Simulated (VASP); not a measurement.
# A VASP study of ZrSi2W (PBEsol + D3): structure first, properties next, part 2 of 2

What structure does ZrSi2W take at this level, and what are its properties? The cell is invented: it takes the structure of a Materials Project entry for ZrWC2 (space group 166 there), with some of its atoms replaced by other elements, volume scaled by an estimate. It may not be a known or stable phase.

VASP 6.6.1, plane waves and PAW; the level of theory is named at each step.

Still holding for the runs below: The k-mesh is coarse for a metal.

So far. Step 5 (Bands along the symmetry lines (PBEsol + D3)): There is no gap at this level. Step 6 (Total and projected DOS (PBEsol + D3)): The finer mesh and the other smearing move the Fermi level by +0.01 eV from the 7×7×7 run, a small shift, which tests the Fermi level alone. Of the states within 0.3 eV of the Fermi level, the largest shares in the PAW spheres are W d 39 %, Zr d 16 % and Si p 8 %. The rest lies in smaller channels or between the spheres.

The structure was built from a prototype and need not be the compound's stable phase.

### 7. Band structure (PBEsol + D3 + SOC)

This step: PBEsol with D3, spin-orbit coupling; plane waves and PAW (W, Zr_sv, Si); invented cell (VASP 6.6.1).

The mesh alone shows little of the dispersion and can miss band extrema, so KPOINTS_OPT adds a path through the symmetry points after the self-consistent cycle. Spin-orbit coupling needs spinors and the noncollinear program, where each band holds one electron.

File INCAR:

```
SYSTEM = ZrSi2W
PREC = Accurate
ENCUT = 400
EDIFF = 1E-06
NELM = 100
ISMEAR = -1
SIGMA = 0.05
LREAL = .FALSE.
ALGO = Normal
GGA = PS
IVDW = 11
LNONCOLLINEAR = .TRUE.
MAGMOM = 0 0 0 0 0 0 0 0 0 0 0 0
NBANDS = 38
GGA_COMPAT = .FALSE.
LASPH = .TRUE.
LSORBIT = .TRUE.
LMAXMIX = 4
LORBIT = 11
LWAVE = .FALSE.
LCHARG = .FALSE.
KPAR = 2
```

File POSCAR:

```
ZrSi2W
1.0
    1.8182591658      1.0497722301      5.8541889799
   -1.8182591658      1.0497722301      5.8541889799
    0.0000000000     -2.0995455714      5.8541889878
W Zr Si
1 1 2
Direct
    0.5000000000      0.5000000000      0.5000000000
    0.0000000000      0.0000000000      0.0000000000
    0.2421426577      0.2421426577      0.2421426578
    0.7578573423      0.7578573423      0.7578573422
```

File KPOINTS:

```
Automatic mesh
0
Gamma
6 6 6
0 0 0
```

File KPOINTS_OPT:

```
Line mode
16
Line-mode
Reciprocal
  0.00000000   0.00000000   0.00000000 GAMMA
  0.50000000   0.00000000   0.00000000 L

  0.50000000   0.00000000   0.00000000 L
  0.50000000   0.18810375  -0.18810375 B1

  0.81189625   0.50000000   0.18810375 B
  0.50000000   0.50000000   0.50000000 Z

  0.50000000   0.50000000   0.50000000 Z
  0.00000000   0.00000000   0.00000000 GAMMA

  0.00000000   0.00000000   0.00000000 GAMMA
  0.34405187   0.00000000  -0.34405187 X

  0.65594813   0.34405187   0.00000000 Q
  0.50000000   0.50000000   0.00000000 F

  0.50000000   0.50000000   0.00000000 F
  0.65594813   0.65594813   0.18810375 P1

  0.65594813   0.65594813   0.18810375 P1
  0.50000000   0.50000000   0.50000000 Z

  0.50000000   0.00000000   0.00000000 L
  0.81189625   0.34405187   0.34405187 P
```

The projector-augmented-wave data sets are W, Zr_sv and Si (PBE family, release 64).

Launch:

```console
mpirun -np 2 vasp_ncl
```

Wall time 14 min (2 MPI ranks of AMD EPYC 7R43, shared host); peak memory 1.1 GiB; 28 min of CPU time.

LASPH is on here and off in scalar runs of this session, so a comparison with those holds both changes.

This step gave:

```yaml
bands: 38
irreducible_k_points: 32
free_energy_toten: -36.45 eV
energy_at_zero_smearing: -36.44 eV
fermi_energy: 9.036 eV
pressure: -0.1042 GPa
```

On-site spin-orbit energy by atom:

| atom | on-site spin-orbit energy (eV) |
| --- | --- |
| W1 | -0.330 |
| Zr2 | -0.143 |
| Si3 | -0.001 |
| Si4 | -0.001 |

Electronic bands along the path, in eV, zero at the Fermi level; # counts the bands kept in this run:

| point | #15 | #16 | #17 | #18 | #19 | #20 | #21 | #22 |
| --- | --- | --- | --- | --- | --- | --- | --- | --- |
| Γ | -1.05 | -1.05 | -0.24 | -0.24 | -0.20 | -0.20 | 1.98 | 1.98 |
| 0.53 of the way | -1.90 | -1.90 | -0.61 | -0.61 | 0.19 | 0.19 | 0.91 | 0.91 |
| L | -1.90 | -1.90 | -0.13 | -0.13 | 0.47 | 0.47 | 0.59 | 0.59 |
| 0.47 of the way | -2.49 | -2.49 | 0.17 | 0.17 | 0.66 | 0.66 | 0.92 | 0.92 |
| B1 | -2.42 | -2.42 | -0.62 | -0.62 | 0.82 | 0.82 | 1.07 | 1.07 |
| jump to B | -2.42 | -2.42 | -0.62 | -0.62 | 0.82 | 0.82 | 1.07 | 1.07 |
| 0.47 of the way | -1.56 | -1.56 | -0.87 | -0.87 | 0.27 | 0.27 | 1.07 | 1.07 |
| Z | -1.42 | -1.42 | -0.99 | -0.99 | -0.86 | -0.86 | 0.81 | 0.81 |
| 0.47 of the way | -1.24 | -1.24 | -0.91 | -0.91 | -0.82 | -0.82 | 1.33 | 1.33 |
| Γ | -1.05 | -1.05 | -0.24 | -0.24 | -0.20 | -0.20 | 1.98 | 1.98 |
| 0.53 of the way | -2.29 | -2.29 | -0.46 | -0.46 | 0.44 | 0.44 | 1.58 | 1.58 |
| X | -2.36 | -2.36 | -0.61 | -0.61 | 0.85 | 0.85 | 1.16 | 1.16 |
| jump to Q | -2.36 | -2.36 | -0.61 | -0.61 | 0.85 | 0.85 | 1.16 | 1.16 |
| 0.47 of the way | -1.42 | -1.42 | -0.79 | -0.79 | 0.73 | 0.73 | 0.97 | 0.97 |
| F | -0.28 | -0.28 | 0.18 | 0.18 | 0.21 | 0.21 | 0.73 | 0.73 |
| 0.47 of the way | -0.39 | -0.39 | 0.12 | 0.12 | 0.21 | 0.21 | 0.75 | 0.75 |
| P1 | -0.69 | -0.69 | -0.06 | -0.06 | 0.24 | 0.24 | 0.80 | 0.80 |
| 0.53 of the way | -1.71 | -1.71 | -0.73 | -0.73 | 0.03 | 0.03 | 0.86 | 0.86 |
| Z | -1.42 | -1.42 | -0.99 | -0.99 | -0.86 | -0.86 | 0.81 | 0.81 |
| jump to L | -1.90 | -1.90 | -0.13 | -0.13 | 0.47 | 0.47 | 0.59 | 0.59 |
| 0.47 of the way | -1.53 | -1.53 | -0.23 | -0.23 | 0.41 | 0.41 | 0.83 | 0.83 |
| P | -0.69 | -0.69 | -0.06 | -0.06 | 0.24 | 0.24 | 0.80 | 0.80 |

Of the projections kept (W, Zr, Si), the largest for each band there, as a share of the weight inside these atoms' spheres; weight between the spheres isn't counted:

| point | #15 | #16 | #17 | #18 | #19 | #20 | #21 | #22 |
| --- | --- | --- | --- | --- | --- | --- | --- | --- |
| Γ | W 0.62 | W 0.62 | Zr 0.65 | Zr 0.65 | Zr 0.68 | Zr 0.68 | Zr 0.72 | Zr 0.72 |
| L | Zr 0.52 | Zr 0.52 | W 0.75 | W 0.75 | W 0.99 | W 0.99 | Zr 0.75 | Zr 0.75 |
| B1 | W 0.39 | W 0.39 | W 0.87 | W 0.87 | W 0.67 | W 0.67 | W 0.77 | W 0.77 |
| B | W 0.39 | W 0.39 | W 0.87 | W 0.87 | W 0.67 | W 0.67 | W 0.77 | W 0.77 |
| Z | Zr 0.72 | Zr 0.72 | W 0.99 | W 0.99 | W 0.98 | W 0.98 | Zr 0.97 | Zr 0.97 |
| Γ | W 0.62 | W 0.62 | Zr 0.65 | Zr 0.65 | Zr 0.68 | Zr 0.68 | Zr 0.72 | Zr 0.72 |

Force by atom:

| atom | x (eV/Å) | y (eV/Å) | z (eV/Å) | size |
| --- | --- | --- | --- | --- |
| W1 | 0.000 | 0.000 | 0.000 | 0.000 |
| Zr2 | 0.000 | 0.000 | 0.000 | 0.000 |
| Si3 | 0.000 | 0.000 | 0.107 | 0.107 |
| Si4 | 0.000 | 0.000 | -0.107 | 0.107 |

There is no gap at this level.

### 8. Volume scan with PBEsol + D3

This step: PBEsol with D3; plane waves and PAW (W, Zr_sv, Si); invented cell (VASP 6.6.1).

An equation of state needs energies on both sides of the minimum, all on one mesh and cutoff.

File INCAR:

```
SYSTEM = ZrSi2W
PREC = Accurate
ENCUT = 400
EDIFF = 1E-06
NELM = 100
ISMEAR = -1
SIGMA = 0.05
LREAL = .FALSE.
ALGO = Normal
GGA = PS
IVDW = 11
NBANDS = 19
LORBIT = 11
LWAVE = .FALSE.
LCHARG = .FALSE.
KPAR = 2
ISIF = 2
```

File POSCAR:

```
ZrSi2W
1.0
    1.7811414209      1.0283422939      5.7346822025
   -1.7811414209      1.0283422939      5.7346822025
    0.0000000000     -2.0566856764      5.7346822102
W Zr Si
1 1 2
Direct
    0.5000000000      0.5000000000      0.5000000000
    0.0000000000      0.0000000000      0.0000000000
    0.2421426577      0.2421426577      0.2421426578
    0.7578573423      0.7578573423      0.7578573422
```

File KPOINTS:

```
Automatic mesh
0
Gamma
7 7 7
0 0 0
```

Launch:

```console
mpirun -np 2 vasp_std
```

The job ended after 59 s (2 MPI ranks; peak memory 0.47 GiB).

The scan keeps the cell's shape and the fractional positions fixed.

Numbers from this step:

```
SCF cycles              : 13
bands                   : 19
irreducible k-points    : 44
free energy (TOTEN)     : -36.06 eV
energy at zero smearing : -36.06 eV
Fermi energy            : 9.758 eV
pressure                : 11.72 GPa
```

Force by atom:

| atom | x (eV/Å) | y (eV/Å) | z (eV/Å) | size |
| --- | --- | --- | --- | --- |
| W1 | 0.000 | 0.000 | 0.000 | 0.000 |
| Zr2 | 0.000 | 0.000 | 0.000 | 0.000 |
| Si3 | 0.000 | 0.000 | 0.246 | 0.246 |
| Si4 | 0.000 | 0.000 | -0.246 | 0.246 |

The pressure here is 11.72 GPa.

### 9. Volume scan with PBEsol + D3 (run 2)

INCAR is that of step 8.

File POSCAR:

```
ZrSi2W
1.0
    1.7936850836      1.0355843797      5.7750686191
   -1.7936850836      1.0355843797      5.7750686191
    0.0000000000     -2.0711698555      5.7750686268
W Zr Si
1 1 2
Direct
    0.5000000000      0.5000000000      0.5000000000
    0.0000000000      0.0000000000      0.0000000000
    0.2421426577      0.2421426577      0.2421426578
    0.7578573423      0.7578573423      0.7578573422
```

KPOINTS is that of step 8.

Launch:

```console
mpirun -np 2 vasp_std
```

The job ended after 89 s (2 MPI ranks; peak memory 0.46 GiB; 2.9 min of CPU time).

Numbers from this step:

```yaml
scf_cycles: 14
free_energy_toten: -36.15 eV
energy_at_zero_smearing: -36.14 eV
fermi_energy: 9.498 eV
pressure: 7.394 GPa
```

Force by atom:

| atom | x (eV/Å) | y (eV/Å) | z (eV/Å) | size |
| --- | --- | --- | --- | --- |
| W1 | 0.000 | 0.000 | 0.000 | 0.000 |
| Zr2 | 0.000 | 0.000 | 0.000 | 0.000 |
| Si3 | 0.000 | 0.000 | 0.159 | 0.159 |
| Si4 | 0.000 | 0.000 | -0.159 | 0.159 |

The pressure falls from 11.72 to 7.39 GPa.

The run ends at a pressure of 7.39 GPa, with forces up to 0.16 eV/Å.

### 10. Volume scan with PBEsol + D3 (run 3)

INCAR is that of step 9.

File POSCAR:

```
ZrSi2W
1.0
    1.8060557165      1.0427265666      5.8148979371
   -1.8060557165      1.0427265666      5.8148979371
    0.0000000000     -2.0854542369      5.8148979450
W Zr Si
1 1 2
Direct
    0.5000000000      0.5000000000      0.5000000000
    0.0000000000      0.0000000000      0.0000000000
    0.2421426577      0.2421426577      0.2421426578
    0.7578573423      0.7578573423      0.7578573422
```

KPOINTS is that of step 9.

Launch:

```console
mpirun -np 2 vasp_std
```

Wall time 89 s (2 MPI ranks); peak memory 0.46 GiB.

The pressure falls from 7.39 to 3.49 GPa.

The run ends at a pressure of 3.49 GPa, with forces up to 0.077 eV/Å.

### 11. Volume scan with PBEsol + D3 (run 4)

INCAR is that of step 10.

File POSCAR:

```
ZrSi2W
1.0
    1.8182591658      1.0497722301      5.8541889799
   -1.8182591658      1.0497722301      5.8541889799
    0.0000000000     -2.0995455714      5.8541889878
W Zr Si
1 1 2
Direct
    0.5000000000      0.5000000000      0.5000000000
    0.0000000000      0.0000000000      0.0000000000
    0.2421426577      0.2421426577      0.2421426578
    0.7578573423      0.7578573423      0.7578573422
```

KPOINTS is that of step 10.

Launch:

```console
mpirun -np 2 vasp_std
```

Wall time 89 s (2 MPI ranks); peak memory 0.49 GiB.

The pressure falls from 3.49 to -0.04 GPa.

The run ends at a pressure of -0.04 GPa, with forces up to 7.3e-4 eV/Å.

### 12. Volume scan with PBEsol + D3 (run 5)

INCAR is that of step 11.

File POSCAR:

```
ZrSi2W
1.0
    1.8303009682      1.0567245667      5.8929595732
   -1.8303009682      1.0567245667      5.8929595732
    0.0000000000     -2.1134502519      5.8929595812
W Zr Si
1 1 2
Direct
    0.5000000000      0.5000000000      0.5000000000
    0.0000000000      0.0000000000      0.0000000000
    0.2421426577      0.2421426577      0.2421426578
    0.7578573423      0.7578573423      0.7578573422
```

KPOINTS is that of step 11.

Launch:

```console
mpirun -np 2 vasp_std
```

The job ended after 89 s (2 MPI ranks; peak memory 0.49 GiB; 2.9 min of CPU time).

The pressure falls from -0.04 to -3.24 GPa.

The run ends at a pressure of -3.24 GPa, with forces up to 0.069 eV/Å.

### 13. Volume scan with PBEsol + D3 (run 6)

INCAR is that of step 12.

File POSCAR:

```
ZrSi2W
1.0
    1.8421863724      1.0635866068      5.9312266167
   -1.8421863724      1.0635866068      5.9312266167
    0.0000000000     -2.1271743394      5.9312266247
W Zr Si
1 1 2
Direct
    0.5000000000      0.5000000000      0.5000000000
    0.0000000000      0.0000000000      0.0000000000
    0.2421426577      0.2421426577      0.2421426578
    0.7578573423      0.7578573423      0.7578573422
```

KPOINTS is that of step 12.

Launch:

```console
mpirun -np 2 vasp_std
```

It took 81 s on 2 MPI ranks; peak memory 0.51 GiB; 2.7 min of CPU time.

The pressure falls from -3.24 to -6.12 GPa.

The run ends at a pressure of -6.12 GPa, with forces up to 0.13 eV/Å.

### 14. Volume scan with PBEsol + D3 (run 7)

A prediction first. A least-squares parabola for the 6 pressures of evenly scaled cells so far, P = -0.05 -168.3 t +352 t² GPa with t = ln(V/V₁) and V₁ the volume at scale 1, gives -8.66 GPa at t = +0.0583.

INCAR is that of step 13.

File POSCAR:

```
ZrSi2W
1.0
    1.8539203599      1.0703612264      5.9690061488
   -1.8539203599      1.0703612264      5.9690061488
    0.0000000000     -2.1407235859      5.9690061568
W Zr Si
1 1 2
Direct
    0.5000000000      0.5000000000      0.5000000000
    0.0000000000      0.0000000000      0.0000000000
    0.2421426577      0.2421426577      0.2421426578
    0.7578573423      0.7578573423      0.7578573422
```

KPOINTS is that of step 13.

Launch:

```console
mpirun -np 2 vasp_std
```

The job ended after 86 s (2 MPI ranks; peak memory 0.51 GiB; 2.8 min of CPU time).

The pressure falls from -6.12 to -8.72 GPa. The parabola predicted -8.66 GPa, +0.06 GPa off.

### 15. Side by side

Times are for 2 MPI ranks of AMD EPYC 7R43, shared host. The runs compared:

| no. | volume scale | energy above the lowest point (meV/atom) | pressure (GPa) | time | memory (GiB) |
| --- | --- | --- | --- | --- | --- |
| 1 | 0.94 | 35.39 | 11.72 | 59 s | 0.47 |
| 2 | 0.96 | 15.27 | 7.394 | 89 s | 0.46 |
| 3 | 0.98 | 3.73 | 3.487 | 89 s | 0.46 |
| 4 | 1 | 0 | -0.04182 | 89 s | 0.49 |
| 5 | 1.02 | 3.3 | -3.237 | 89 s | 0.49 |
| 6 | 1.04 | 12.98 | -6.117 | 81 s | 0.51 |
| 7 | 1.06 | 28.38 | -8.717 | 86 s | 0.51 |

### 16. Fit for PBEsol + D3

This step: Birch-Murnaghan fit, PBEsol with D3; plane waves and PAW; invented cell (VASP 6.6.1).

Derived from the runs above.

This step gave:

```
pressure derivative of the bulk modulus : 4.053
r.m.s. error of the fit                 : 6.19e-6 eV/atom
minimum inside the sampled range        : yes
bulk modulus                            : 167.8 GPa
equilibrium volume of the fit           : 16.77 Å³/atom
```

Energy above the fitted minimum against volume:

| volume (Å³/atom) | energy above the fitted minimum (eV/atom) |
| --- | --- |
| 15.756 | 0.0354 |
| 16.091 | 0.0153 |
| 16.426 | 0.00373 |
| 16.761 | -2.1e-6 |
| 17.097 | 0.00330 |
| 17.432 | 0.0130 |
| 17.767 | 0.0284 |

The fit over cells of fixed shape and fractional positions puts the volume +0.03 % from the relaxed one. The atoms bear forces along the scan, since they were held; freeing them would lower the modulus.

### 17. Band structure (PBEsol + D3) with a changed input

This step: PBEsol with D3; plane waves and PAW (W, Zr_sv, Si); invented cell (VASP 6.6.1).

Levels along the symmetry lines show where the bands peak and cross; KPOINTS_OPT computes them in the converged potential. Some settings are moved from the usual, to see what they do.

File INCAR:

```
SYSTEM = ZrSi2W
PREC = Accurate
ENCUT = 400
EDIFF = 1E-04
NELM = 100
ISMEAR = -1
SIGMA = 0.05
LREAL = .FALSE.
ALGO = Normal
GGA = PS
IVDW = 11
NBANDS = 27
LORBIT = 11
LWAVE = .FALSE.
LCHARG = .FALSE.
KPAR = 2
ADDGRID = .TRUE.
```

File POSCAR:

```
ZrSi2W
1.0
    1.8182591658      1.0497722301      5.8541889799
   -1.8182591658      1.0497722301      5.8541889799
    0.0000000000     -2.0995455714      5.8541889878
W Zr Si
1 1 2
Direct
    0.5000000000      0.5000000000      0.5000000000
    0.0000000000      0.0000000000      0.0000000000
    0.2421426577      0.2421426577      0.2421426578
    0.7578573423      0.7578573423      0.7578573422
```

KPOINTS is that of step 14.

KPOINTS_OPT is that of step 7.

Launch:

```console
mpirun -np 2 vasp_std
```

Run time: 3.7 min. Hardware: 2 MPI ranks; peak memory 0.89 GiB.

The run converged, and its energy and pressure stay near those of the sound run.

Against the sound run on this cell (bands along the symmetry lines (PBEsol + D3)) the energy at zero smearing moves by -0.0 meV an atom and the pressure by -0.02 GPa.

Settings moved from the usual: ADDGRID = True and EDIFF = 0.0001.

### 18. Summary of results

| Property | Result |
| --- | --- |
| relaxed volume | 16.76 Å³/atom |
| relaxed conventional cell a, b, c | 3.637, 3.637, 17.563 Å; angles 90.0, 90.0, 120.0° |
| space group after relaxing, within 0.02 Å | R-3m (No. 166) |
| band gap | none, a metal |
| DOS at the Fermi level | 1.95 states/eV/cell |
| band gap (PBEsol + D3 + SOC) | none, a metal |
| bulk modulus from the fit | 168 GPa |
| volume from the fit | 16.8 Å³/atom |

In words: With PBEsol + D3, ZrSi2W relaxes to 16.76 Å³/atom in space group R-3m (held by the symmetry of the run), comes out as a metal and has a bulk modulus of 168 GPa at fixed shape and positions, an upper bound. Bands along the symmetry lines (PBEsol + D3): Of the bands kept, 2 cross the Fermi level on this path. Band structure (PBEsol + D3 + SOC): Of the bands kept, 4 cross the Fermi level on this path (spinor bands, one electron each). LASPH was switched on together with spin-orbit coupling, so shifts put down to the coupling hold both changes, and that of the mesh where it differs. The k-sampling is coarse for a metal, so the Fermi level, pressures and the shape of the cell carry errors. No search among competing phases was made. All values are for a static lattice at zero temperature.

[Lines on the potential files, build, host, timing and source positions are cut from VASP's logs without a mark.]

[Logs are printed without paths, hosts, clocks, repeated set-up lines and the standing remarks that a program may print on its own settings, such as how far it seeks lower states.]

[Hosts, paths, dates, database ids (printed as entryN), source tags and the programs' standing remarks are cut or masked in the printed files.]

[A measured line is paired with the nearest computed mode of its activity, which favours agreement.]

[In band tables of VASP the shares of atoms and orbitals are scaled to a sum of 1 inside the atoms' spheres.]
